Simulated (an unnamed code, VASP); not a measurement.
# Te2Mo in two plane-wave programs, part 2 of 2

Aim: how closely do two programs agree when they are given the same cell, functional and k mesh? The cell is taken from a series of runs on this material, whose earlier steps may have relaxed, scaled, displaced or heated it; both programs get it as it stands.

VASP 6.6.1 and the unnamed code.

So far: Set-up; VASP: single point, PBE, pair 1; the unnamed code: single point, PBE, pair 1; Side by side; the unnamed code: single point, PBE, pair 2; VASP: single point, PBE, pair 2.

## 7. Differences

What differs besides the data sets and the points named for the pairs above, as far as they apply: the data sets hold 46 valence electrons in the unnamed code (on its default PAW (the set named soft_2) files) and 26 in VASP. Total energies have different zeros and are not compared.

Compared:

| quantity | unnamed code | VASP | difference |
| --- | --- | --- | --- |
| gap on the k mesh (eV) | 1.222 | 1.221 | +0.001 |

A gap on the mesh is an upper bound, since the band edges may lie between its points. Where the cell holds vacuum, a pressure given here is an average over it and none of the material.

## 8. The unnamed code: single point, PBE, pair 3

A single point takes one fixed geometry, so differences don't come from the geometry; what else differs is listed under the comparison.

The cell is taken from a series of runs on this material, whose earlier steps may have relaxed, scaled, displaced or heated it; both programs get it as it stands.

The input, input.yaml:

```yaml
crystal:
  lattice:
    - [3.4843566488, -2.9e-09, 0.0]
    - [-1.7421783219, 3.0791238522, 0.0]
    - [0.0, 0.0, 18.61]
  atoms:
    - { symbol: Te, position: [0.0, 0.0, 0.5971223416] }
    - { symbol: Te, position: [0.0, 0.0, 0.4028776584] }
    - { symbol: Mo, position: [0.6666666667, 0.3333333333, 0.5] }
kpoints:
  mp_grid: { grid: [9, 9, 1] }
scf:
  occupations: { method: fixed }
hamiltonian:
  xc: pbe
  pseudopotentials: { kind: paw }
output:
  optics:
    e_range: [0, 12]
    de: 0.05
    sigma: 0.1
    nscf_kmesh: { grid: [16, 16, 1] }
    bands: { spectra_wanted_up_to: 12 }
```

Command:

```bash
$ dft run input.yaml --threads 4 --pin off --max-ram 8192MiB --backend cpu --events-out ev --progress --plain --runs-dir out
```

Numbers of over 12 decimals in the logs are rounded to 6 here.

Output:

```text
[...]
Crystal: 3 atoms, lattice volume = 199.662 Å³
Basis set: ecut = 420 eV, 3889 PW (Γ)
Bands: 28, of which v1, the nominal top of the filled ones, is band 23 counted from 1 (22 counted from 0)
Symmetry: 4 space group operations
[...]
k-points: 25 of 81 (time reversal used)
[...]
--- Band table (eV; the first three rows and the last of 25) ---
  k-point 0: bands = [... 19 lower, 0.0584, 0.7110, 0.7829, 1.0709, 4.6497, 4.8511, 4.9452, 5.1165, ... 1 higher]
  k-point 1: bands = [... 19 lower, 0.1981, 0.5787, 0.7951, 1.0494, 4.0679, 4.0754, 4.7723, 4.9779, ... 1 higher]
  k-point 2: bands = [... 19 lower, 0.1334, 0.5024, 0.5775, 0.8404, 3.1544, 3.7696, 4.0808, 5.2044, ... 1 higher]
  k-point 24: bands = [... 19 lower, -1.2528, -0.5882, 0.4068, 1.1447, 2.9344, 3.4378, 3.6553, 5.2164, ... 1 higher]
[key lines of the parts left out:]
SCF converged after 10 iterations
Free energy (F): -18916.714613 eV
Fermi energy:    1.595703 eV
```

The job ended after 39 s (4 threads of Intel Xeon Platinum 8375C at 2.90GHz (Ice Lake), shared host; peak memory 1.7 GiB).

## 9. VASP: single point, PBE, pair 3

The same cell, functional and mesh now go to VASP, with its own data sets.

The input, INCAR:

```
SYSTEM = Te2Mo
PREC = Accurate
ENCUT = 400
EDIFF = 1E-06
NELM = 120
ISMEAR = 0
SIGMA = 0.01
LREAL = .FALSE.
ALGO = Normal
GGA = PE
NBANDS = 19
LASPH = .TRUE.
LORBIT = 11
LWAVE = .FALSE.
LCHARG = .FALSE.
ISIF = 2
GGA_COMPAT = .FALSE.
EFERMI = MIDGAP
KPAR = 2
```

The input, POSCAR:

```
Te2Mo
1.0
    3.4843566488     -0.0000000029      0.0000000000
   -1.7421783219      3.0791238522      0.0000000000
    0.0000000000      0.0000000000     18.6100000000
Te Mo
2 1
Direct
    0.0000000000      0.0000000000      0.5971223416
    0.0000000000      0.0000000000      0.4028776584
    0.6666666667      0.3333333333      0.5000000000
```

The input, KPOINTS:

```
Automatic mesh
0
Gamma
9 9 1
0 0 0
```

PAW data sets: Te and Mo_sv (PBE family, release 64).

Command:

```bash
$ mpirun -np 2 vasp_std
```

Output:

```text
[... set-up lines as in an earlier step ...]
 entering main loop
       N       E                     dE             d eps       ncg     rms          rms(c)
DAV:   1     0.105842153795E+03    0.10584E+03   -0.11849E+04  1342   0.869E+02
DAV:   2    -0.113954122559E+02   -0.11724E+03   -0.11446E+03  1268   0.192E+02
DAV:   3    -0.185121403948E+02   -0.71167E+01   -0.70541E+01  1275   0.405E+01
DAV:   4    -0.186702130414E+02   -0.15807E+00   -0.15791E+00  1329   0.610E+00
[...]
DAV:  20    -0.180079645486E+02   -0.10530E-04   -0.71470E-07   872   0.186E-03    0.418E-04
DAV:  21    -0.180079658685E+02   -0.13199E-05   -0.57047E-08   722   0.691E-04    0.207E-04
DAV:  22    -0.180079662106E+02   -0.34203E-06   -0.10035E-08   629   0.280E-04
   1 F= -.18007966E+02 E0= -.18007966E+02  d E =0.000000E+00
```

Parts of OUTCAR (step 9):

```text
  Total        1.4085581      0.3341078      0.6182050     -0.0000000      0.0000000      0.0000000
  in kB       11.3028825      2.6810259      4.9607455     -0.0000000      0.0000000      0.0000000
  external PRESSURE =       6.3148846 kB  Pullay stress =       0.0000000 kB

 POSITION                                       TOTAL-FORCE (eV/Angst)
 -----------------------------------------------------------------------------------
      0.00000      0.00000     11.11245        -0.000000     -0.068919      0.201330
      0.00000      0.00000      7.49755        -0.000000     -0.068919     -0.201330
      1.74218      1.02637      9.30500         0.000000      0.137838     -0.000000
 -----------------------------------------------------------------------------------
    total drift:                               -0.000000     -0.000201      0.000000

  FREE ENERGIE OF THE ION-ELECTRON SYSTEM (eV)
  ---------------------------------------------------
  free  energy   TOTEN  =       -18.0079662106 eV

  energy  without entropy=      -18.0079662106  energy(sigma->0) =      -18.00796621

[... 3 further parts left out ...]
[key lines of the parts left out:]
E-fermi :   0.5357
```

## 10. Comparison

What differs besides the data sets and the points named for the pairs above, as far as they apply: the data sets hold 46 valence electrons in the unnamed code (on its default PAW (the set named soft_2) files) and 26 in VASP. Total energies have different zeros and are not compared.

Compared:

| quantity | unnamed code | VASP | difference |
| --- | --- | --- | --- |
| gap on the k mesh (eV) | 1.145 | 1.144 | +0.001 |

A gap on the mesh is an upper bound, since the band edges may lie between its points. Where the cell holds vacuum, a pressure given here is an average over it and none of the material.

## 11. What came out

| Quantity | Value |
| --- | --- |
| difference in gap on the k mesh (single point, PBE, pair 1) | -0.0040 eV |
| difference in gap on the k mesh (single point, PBE, pair 2) | 9.2e-4 eV |
| difference in gap on the k mesh (single point, PBE, pair 3) | 9.6e-4 eV |

What this shows: The difference in gap on the k mesh is -0.0040 eV (single point, PBE, pair 1), within the 0.08 eV picked in this series as the mark of a large difference. The data sets hold unlike numbers of valence electrons (46 in the unnamed code and 26 in VASP), so part of the differences may come from the potentials. 2 further pairs of this series are not shown here. How closely two codes agree says nothing of how well the functional describes the real material.

[Lines on the potential files, build, host, timing and source positions are cut from VASP's logs without a mark.]

[Logs are printed without paths, hosts, clocks, repeated set-up lines and the standing remarks that a program may print on its own settings, such as how far it seeks lower states.]

[Hosts, paths, dates, database ids (printed as entryN), source tags and the programs' standing remarks are cut or masked in the printed files.]

[VASP runs that did not converge can be left out without a line of their own.]
